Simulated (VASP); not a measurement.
# PdPtAu (P3m1) in VASP: further runs

The runs below take PdPtAu through phonons, with LDA.

Everything below comes from runs of VASP 6.6.1. Logs are shortened: lines on timing, memory, paths and dates and some standing lists are left out, and cuts for length are marked.

## (1) The crystal as given

Symmetry: P3m1, No. 156, trigonal system. Conventional cell: a = 2.878 Å, b = 2.878 Å, c = 7.056 Å, α = 90.00°, β = 90.00°, γ = 120.00°. Pd (site symmetry 3m) is surrounded by 3 Pt at 2.81 Å and 6 Pd at 2.88 Å and 3 Au at 2.89 Å. Pt (site symmetry 3m) has 3 Pd at 2.81 Å and 6 Pt at 2.88 Å and 3 Au at 2.94 Å as nearest neighbours. Au (site symmetry 3m) has 6 Au at 2.88 Å and 3 Pd at 2.89 Å and 3 Pt at 2.94 Å as nearest neighbours.

The cell comes from a database or a generator and needn't be the stable form of this composition.

## (2) Phonons, LDA

INCAR

```
SYSTEM = PdPtAu
PREC     = Accurate       ! precision mode
ENCUT    = 520            ! plane-wave cutoff, eV
EDIFF    = 1E-8           ! SCF threshold, eV
ISMEAR   = -1             ! smearing method
SIGMA    = 0.1            ! smearing width, eV
LREAL    = .False.        ! projectors in reciprocal space
LASPH    = .True.         ! aspherical terms in the spheres
NELM     = 100            ! most SCF steps
ALGO     = Fast           ! electronic algorithm
ISIF     = 2              ! what is computed and relaxed
LWAVE    = .False.        ! write WAVECAR
LCHARG   = .True.         ! write CHGCAR
GGA      = CA             ! functional
NBANDS   = 22             ! bands
IBRION   = 8              ! ionic algorithm
NSW      = 1              ! ionic steps
```

KPOINTS

```
Automatic mesh
0
Gamma
  9 9 4
  0 0 0
```

POSCAR

```
PdPtAu
1.0
    2.8777328845      0.0000000000      0.0000000000
   -1.4388664422      2.4921898069      0.0000000000
    0.0000000000      0.0000000000      7.0555575880
Pd Pt Au
1 1 1
Direct
    0.0000000000      0.0000000000      0.3379550000
    0.6666666667      0.3333333333      0.6590910000
    0.3333333333      0.6666666667      0.0029540000
```

Potentials or basis: VASP PAW LDA potentials, release 64 (Pd, Pt, Au).

The run is started by

```sh
> cat potpaw_LDA.64/Pd/POTCAR potpaw_LDA.64/Pt/POTCAR potpaw_LDA.64/Au/POTCAR > POTCAR
> mpirun -np 1 vasp_std > vasp.out
```

OUTCAR:

```text
SYSTEM = PdPtAu
   PREC = Accurate
   ENCUT = 520
   EDIFF = 1E-8
   ISMEAR = -1
   LREAL = .False.
   LASPH = .True.
   NELM = 100
   ISIF = 2
   GGA = CA
   IBRION = 8
   NSW = 1

 ion  position               nearest neighbor table
   1  0.000  0.000  0.338-   2 2.81   2 2.81   2 2.81   3 2.89   3 2.89   3 2.89
   2  0.667  0.333  0.659-   1 2.81   1 2.81   1 2.81   3 2.94   3 2.94   3 2.94
   3  0.333  0.667  0.003-   1 2.89   1 2.89   1 2.89   2 2.94   2 2.94   2 2.94

  LATTYP: Found a hexagonal cell.
 ALAT       =     2.8777328845
 C/A-ratio  =     2.4517764057

  Lattice vectors:

 A1 = (   2.8777328845,   0.0000000000,   0.0000000000)
 A2 = (  -1.4388664422,   2.4921898069,   0.0000000000)
 A3 = (   0.0000000000,   0.0000000000,   7.0555575880)

Analysis of symmetry for initial positions (statically):
=====================================================================
 Subroutine PRICEL returns:
 Original cell was already a primitive cell.

 Routine SETGRP: Setting up the symmetry group for a
 hexagonal supercell.

 Subroutine GETGRP returns: Found  6 space group operations
 (whereof  6 operations were pure point group operations)
 out of a pool of 24 trial point group operations.

The static configuration has the point symmetry C_3v.

Analysis of symmetry for dynamics (positions and initial velocities):
=====================================================================
 Subroutine PRICEL returns:
 Original cell was already a primitive cell.

 Routine SETGRP: Setting up the symmetry group for a
 hexagonal supercell.

 Subroutine GETGRP returns: Found  6 space group operations
 (whereof  6 operations were pure point group operations)
 out of a pool of 24 trial point group operations.

The dynamic configuration has the point symmetry C_3v.

 Subroutine INISYM returns: Found  6 space group operations
[... 780 lines left out ...]
 -----------------------------------------------------------------------------------
      0.00000      0.00000      2.38446        -0.000000      0.000000      0.017898
      1.43887      0.83073      4.65025        -0.000000     -0.000000      0.014082
     -0.00000      1.66146      0.02084         0.000000      0.000000     -0.031979
 -----------------------------------------------------------------------------------
    total drift:                                0.000000     -0.000000     -0.000078

  FREE ENERGIE OF THE ION-ELECTRON SYSTEM (eV)
  ---------------------------------------------------
  free  energy   TOTEN  =       -18.2192118809 eV

  energy  without entropy=      -18.1030725365  energy(sigma->0) =      -18.16114221

[... ionic steps 2 to 9 ...]

--------------------------------------- Ionic step       10  -------------------------------------------

------------------------ aborting loop because EDIFF is reached ----------------------------------------

[... ionic steps 11 to 11 ...]

--------------------------------------- Ionic step       12  -------------------------------------------

 Free energy of the ion-electron system (eV)
  ---------------------------------------------------
  ---------------------------------------------------
  free energy    TOTEN  =        -0.32856812 eV

  energy without entropy =       -0.32857174

------------------------ aborting loop because EDIFF is reached ----------------------------------------

 INTERNAL STRAIN TENSOR  FOR ION    3  DIRECTION 3   (eV/Angst):
 -----------------------------------------------------------------------------
    -0.62952 -0.00000 -0.00000
    -0.00000 -0.62952 -0.00000
     0.00000  0.00000  0.07232

 INTERNAL STRAIN TENSOR FOR ION    3 for displacements in x,y,z  (eV/Angst):
          X           Y           Z          XY          YZ          ZX
  --------------------------------------------------------------------------------
  x     0.00000    -0.00000     0.00000     0.39381     0.00000     0.32636
  y     0.39381    -0.39381     0.00000    -0.00000     0.52178     0.00000
  z    -0.62952    -0.62952     0.07232    -0.00000     0.00000     0.00000

 SECOND DERIVATIVES (NOT SYMMETRIZED)
 ------------------------------------
               1X          1Y          1Z          2X          2Y          2Z          3X          3Y          3Z
  1X    -1.451531   -0.000000   -0.000000    0.827675    0.000000    0.000000    0.623856    0.000000    0.000000
  1Y    -0.000000   -1.451531   -0.000000    0.000000    0.827675    0.000000    0.000000    0.623856    0.000000
  1Z     0.000000    0.000000   -6.597991    0.000000    0.000000    3.620130    0.000000   -0.000000    2.977861
  2X     0.832540    0.000000    0.000000   -1.302703   -0.000000   -0.000000    0.470164    0.000000   -0.000000
  2Y     0.000000    0.832540    0.000000   -0.000000   -1.302703   -0.000000    0.000000    0.470164    0.000000
  2Z     0.000000    0.000000    3.617919    0.000000    0.000000   -6.527972    0.000000    0.000000    2.910054
  3X     0.621386    0.000000    0.000000    0.475754    0.000000   -0.000000   -1.097140   -0.000000    0.000000
  3Y     0.000000    0.621386    0.000000    0.000000    0.475754    0.000000   -0.000000   -1.097140    0.000000
  3Z    -0.000000   -0.000000    2.981583    0.000000    0.000000    2.908841    0.000000    0.000000   -5.890424

 Eigenvectors and eigenvalues of the dynamical matrix
 ----------------------------------------------------

   1 f  =    4.401046 THz    27.652587 2PiTHz  146.803088 cm-1    18.201255 meV
             X         Y         Z           dx          dy          dz
      0.000000  0.000000  2.384461     0.000000   -0.000000   -0.881208
      1.438866  0.830730  4.650255     0.000000   -0.000000    0.403598
     -0.000000  1.661460  0.020842    -0.000000    0.000000    0.246134
[... 43 lines left out ...]
   9 f/i=    0.001064 THz     0.006686 2PiTHz    0.035496 cm-1     0.004401 meV
             X         Y         Z           dx          dy          dz
      0.000000  0.000000  2.384461     0.013577    0.462189    0.000000
      1.438866  0.830730  4.650255     0.018377    0.625593    0.000000
     -0.000000  1.661460  0.020842     0.018442    0.627816    0.000000

--------------------------------------------------------------------------------------------------------

 ELASTIC MODULI CONTR FROM IONIC RELAXATION (kBar)
 Direction    XX          YY          ZZ          XY          YZ          ZX
 --------------------------------------------------------------------------------
 XX         -24.6700     -0.8113    -20.6743     -0.0000    -11.1852     -0.0000
 YY          -0.8113    -24.6700    -20.6743     -0.0000     11.1852      0.0000
 ZZ         -20.6743    -20.6743    -41.3095     -0.0000      0.0000     -0.0000
 XY          -0.0000     -0.0000     -0.0000    -11.9293      0.0000    -24.4805
 YZ         -11.1852     11.1852      0.0000      0.0000    -11.5905     -0.0000
 ZX          -0.0000      0.0000     -0.0000    -24.4805     -0.0000    -59.2897
 --------------------------------------------------------------------------------
```

OSZICAR:

```text
N       E                     dE             d eps       ncg     rms          rms(c)
DAV:   1     0.180727025285E+03    0.18073E+03   -0.15767E+04  1892   0.134E+03
DAV:   2    -0.156158076721E+02   -0.19634E+03   -0.18326E+03  1990   0.298E+02
DAV:   3    -0.196100079938E+02   -0.39942E+01   -0.39436E+01  2240   0.442E+01
DAV:   4    -0.196367866478E+02   -0.26779E-01   -0.26773E-01  2174   0.366E+00
[... 108 lines left out ...]
RMM:   9    -0.328570180152E+00    0.37469E-05   -0.18627E-08  3117   0.668E-04    0.126E-04
RMM:  10    -0.328569154479E+00    0.10257E-05   -0.55427E-09  3148   0.192E-04    0.543E-05
RMM:  11    -0.328568197382E+00    0.95710E-06   -0.22374E-08  3196   0.839E-05    0.702E-06
RMM:  12    -0.328568130844E+00    0.66539E-07   -0.71403E-08  3261   0.641E-05    0.287E-06
RMM:  13    -0.328568121986E+00    0.88575E-08   -0.24202E-08  3285   0.608E-05    0.822E-07
 Linear response finished
```

It took 8.8 min on 1 thread of Intel Xeon Platinum 8559C (Emerald Rapids), shared host; peak memory 0.6 GiB.

Results:

```
Highest phonon frequency at Γ, LO-TO splitting left out : 147 cm⁻¹
```

Phonon frequencies in cm⁻¹ (negative: imaginary):
| q point | frequencies |
| --- | --- |
| (0.000, 0.000, 0.000) | 0 0 0 48 48 69 69 112 147 |

Caveat: the atoms weren't relaxed first, which shifts response properties. The run has no spin-orbit coupling, so splittings on Au, Pt are missing.

## (3) Phonons, LDA

This run uses another cell than the first one, of 15.88 Å³/atom, 0.942 times its volume.

INCAR

```
SYSTEM = PdPtAu
PREC = Accurate
ENCUT = 520
EDIFF = 1E-8
ISMEAR = -1
SIGMA = 0.1
LREAL = .FALSE.
LASPH = .TRUE.
NELM = 100
ALGO = Normal
ISIF = 2
LWAVE = .FALSE.
LCHARG = .FALSE.
GGA = CA
IBRION = 8
NSW = 1
```

KPOINTS

```
regular mesh
0
G
  9 9 4
  0 0 0
```

POSCAR

```
PdPtAu
1.0
    2.8207330219      0.0000000000      0.0000000000
   -1.4103665109      2.4428264775      0.0000000000
    0.0000000000      0.0000000000      6.9158066698
Pd Pt Au
1 1 1
Direct
    0.0000000000      0.0000000000      0.3379550000
    0.6666666667      0.3333333333      0.6590910000
    0.3333333333      0.6666666667      0.0029540000
```

Potentials or basis: VASP PAW LDA potentials, release 64 (Pd, Pt, Au).

The run is started by

```sh
> cat potpaw_LDA.64/Pd/POTCAR potpaw_LDA.64/Pt/POTCAR potpaw_LDA.64/Au/POTCAR > POTCAR
> mpirun -np 1 vasp_std > vasp.out
```

OUTCAR:

```text
SYSTEM = PdPtAu
   PREC = Accurate
   ENCUT = 520
   EDIFF = 1E-8
   ISMEAR = -1
   LREAL = .FALSE.
   LASPH = .TRUE.
   NELM = 100
   ISIF = 2
   GGA = CA
   IBRION = 8
   NSW = 1

 ion  position               nearest neighbor table
   1  0.000  0.000  0.338-   2 2.75   2 2.75   2 2.75   3 2.83   3 2.83   3 2.83
   2  0.667  0.333  0.659-   1 2.75   1 2.75   1 2.75   3 2.88   3 2.88   3 2.88
   3  0.333  0.667  0.003-   1 2.83   1 2.83   1 2.83   2 2.88   2 2.88   2 2.88

  LATTYP: Found a hexagonal cell.
 ALAT       =     2.8207330219
 C/A-ratio  =     2.4517764057

  Lattice vectors:

 A1 = (   2.8207330219,   0.0000000000,   0.0000000000)
 A2 = (  -1.4103665109,   2.4428264775,   0.0000000000)
 A3 = (   0.0000000000,   0.0000000000,   6.9158066698)

Analysis of symmetry for initial positions (statically):
=====================================================================
[... 776 lines left out ...]
  x     0.00000    -0.00000     0.00000     0.42461     0.00000     0.31944
  y     0.42461    -0.42461     0.00000    -0.00000     0.53057     0.00000
  z    -0.67411    -0.67411    -0.22327    -0.00000     0.00000     0.00000

 SECOND DERIVATIVES (NOT SYMMETRIZED)
 ------------------------------------
               1X          1Y          1Z          2X          2Y          2Z          3X          3Y          3Z
  1X    -1.949517   -0.000000   -0.000000    1.110874    0.000000    0.000000    0.838644    0.000000    0.000000
  1Y    -0.000000   -1.949517   -0.000000    0.000000    1.110874    0.000000    0.000000    0.838644    0.000000
  1Z    -0.000000    0.000000   -9.597918    0.000000    0.000000    5.261483    0.000000   -0.000000    4.336436
  2X     1.114520    0.000000    0.000000   -1.789000   -0.000000    0.000000    0.674480    0.000000    0.000000
  2Y     0.000000    1.114520    0.000000   -0.000000   -1.789000    0.000000    0.000000    0.674480    0.000000
  2Z     0.000000   -0.000000    5.258262    0.000000   -0.000000   -9.610704    0.000000    0.000000    4.352442
  3X     0.830598    0.000000   -0.000000    0.678900    0.000000    0.000000   -1.509498   -0.000000    0.000000
  3Y     0.000000    0.830598    0.000000    0.000000    0.678900   -0.000000   -0.000000   -1.509498    0.000000
  3Z     0.000000    0.000000    4.339563    0.000000   -0.000000    4.350501    0.000000    0.000000   -8.690064

 Eigenvectors and eigenvalues of the dynamical matrix
 ----------------------------------------------------

   1 f  =    5.308095 THz    33.351743 2PiTHz  177.058981 cm-1    21.952506 meV
             X         Y         Z           dx          dy          dz
      0.000000  0.000000  2.337231     0.000000   -0.000000   -0.881028
      1.410367  0.814275  4.558146     0.000000   -0.000000    0.404900
     -0.000000  1.628551  0.020429    -0.000000    0.000000    0.244634
[... 43 lines left out ...]
   9 f/i=    0.001241 THz     0.007796 2PiTHz    0.041386 cm-1     0.005131 meV
             X         Y         Z           dx          dy          dz
      0.000000  0.000000  2.337231    -0.010441    0.461507   -0.000000
      1.410367  0.814275  4.558146    -0.014148    0.625349   -0.000000
     -0.000000  1.628551  0.020429    -0.014227    0.628839   -0.000000

--------------------------------------------------------------------------------------------------------

 ELASTIC MODULI CONTR FROM IONIC RELAXATION (kBar)
 Direction    XX          YY          ZZ          XY          YZ          ZX
 --------------------------------------------------------------------------------
 XX         -24.5003     -2.0896    -21.8568     -0.0000    -11.2747     -0.0000
 YY          -2.0896    -24.5003    -21.8568     -0.0000     11.2747      0.0000
 ZZ         -21.8568    -21.8568    -39.4303     -0.0000     -0.0000     -0.0000
 XY          -0.0000     -0.0000     -0.0000    -11.2053      0.0000    -23.0217
 YZ         -11.2747     11.2747     -0.0000      0.0000    -11.7346     -0.0000
 ZX          -0.0000      0.0000     -0.0000    -23.0217     -0.0000    -56.4020
 --------------------------------------------------------------------------------
```

stdout:

```text
POSCAR found type information on POSCAR PdPtAu
 POSCAR found :  3 types and       3 ions
 scaLAPACK will be used
 LDA part: xc-table for (Slater(with rela. corr.)+CA(PZ))
 , standard interpolation
 POSCAR, INCAR and KPOINTS ok, starting setup
 FFT: planning ... GRIDC
 FFT: planning ... GRID_SOFT
 FFT: planning ... GRID
 WAVECAR not read
 entering main loop
 Linear response reoptimize wavefunctions to high precision
 Linear response DOF=           6
 Linear response progress:
 first order change of Fermi-energy   0.49676E-04
 force on displaced ion       1 direction 1 :  -1.950   0.001   0.000
 Linear response progress:
 first order change of Fermi-energy   0.27039E+00
 force on displaced ion       1 direction 3 :  -0.000   0.000  -9.598
 Linear response progress:
 first order change of Fermi-energy   0.56104E-04
 force on displaced ion       2 direction 1 :  -1.789   0.001   0.000
 Linear response progress:
 first order change of Fermi-energy  -0.15398E+00
 force on displaced ion       2 direction 3 :  -0.000   0.000  -9.611
 Linear response progress:
 first order change of Fermi-energy  -0.68320E-04
 force on displaced ion       3 direction 1 :  -1.509  -0.000  -0.000
 Linear response progress:
 first order change of Fermi-energy  -0.11647E+00
 force on displaced ion       3 direction 3 :  -0.000  -0.000  -8.690
 Linear response finished
```

It took 7.5 min on 1 thread of Intel Xeon Platinum 8559C (Emerald Rapids), shared host; peak memory 0.53 GiB.

Results:

- Highest phonon frequency at Γ, LO-TO splitting left out: 177 cm⁻¹

Phonon frequencies in cm⁻¹ (negative: imaginary):
```csv
q point,frequencies
"(0.000, 0.000, 0.000)",0 0 0 56 56 80 80 136 177
```

Caveat: the atoms weren't relaxed first, which shifts response properties.
